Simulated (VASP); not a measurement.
Wanted: the native input for a VASP 6.6.1 run.

| Item | Value |
| --- | --- |
| Task | relaxation of cell and atoms |
| Functional | PBE |
| Potentials or basis | VASP PAW PBE potentials, release 64 (Ir) |
| Cutoff | 600 eV |
| k mesh | 20 × 20 × 20 |
| Occupations | gaussian, width 0.1 eV |
| Spin | no spin polarisation |
| Target pressure | 90 GPa |
| Dipole correction | no |
| Further INCAR settings | ALGO = Normal; EDIFF = 1e-06; IBRION = 2; EDIFFG = -0.008; NSW = 70; ISIF = 3 |
| Target pressure | 90 GPa |

The structure of Ir lies in POSCAR:

```
Ir
1.0
    0.0000000000      1.8255052870      1.8255052870
    1.8255052870      0.0000000000      1.8255052870
    1.8255052870      1.8255052870      0.0000000000
Ir
1
Direct
    0.0000000000      0.0000000000      0.0000000000
```

These files were run (other wordings do the same):

INCAR

```
SYSTEM = Ir
PREC = Accurate
ENCUT = 600
EDIFF = 1E-6
ISMEAR = 0
SIGMA = 0.1
LREAL = .FALSE.
LASPH = .TRUE.
NELM = 100
ALGO = Normal
ISIF = 3
LWAVE = .FALSE.
LCHARG = .FALSE.
GGA = PE
IBRION = 2
NSW = 70
EDIFFG = -0.008
PSTRESS = 900.0
```

KPOINTS

```
Automatic mesh
0
G
  20 20 20
  0 0 0
```

Potentials or basis: VASP PAW PBE potentials, release 64 (Ir).

Run with:

```bash
$ cat potpaw_PBE.64/Ir/POTCAR > POTCAR
$ mpirun -np 1 vasp_std > vasp.out
```

It gave:

```yaml
Relaxed_volume: 12.27 Å³/atom
Relaxed_cell: a = 2.589 Å, b = 2.589 Å, c = 2.589 Å, α = 60.00°, β = 60.00°, γ = 60.00°
Space_group_after_relaxing_to_0.05_Å: Fm-3m (No. 225)
Energy_change_on_relaxing_the_enthalpy_is_what_falls: -61.9 meV/atom
Ionic_steps: 4
Pressure_after_relaxing: 90.0 GPa
Band_gap_on_the_k_mesh: none (metal or under the smearing width)
```

Caveat: the cell is relaxed towards a set pressure, so the enthalpy falls and the energy may rise.

Run time: 25 s on 1 thread of Intel(R) Xeon(R) 6975P-C (Granite Rapids) (shared host), peak memory 0.18 GiB.
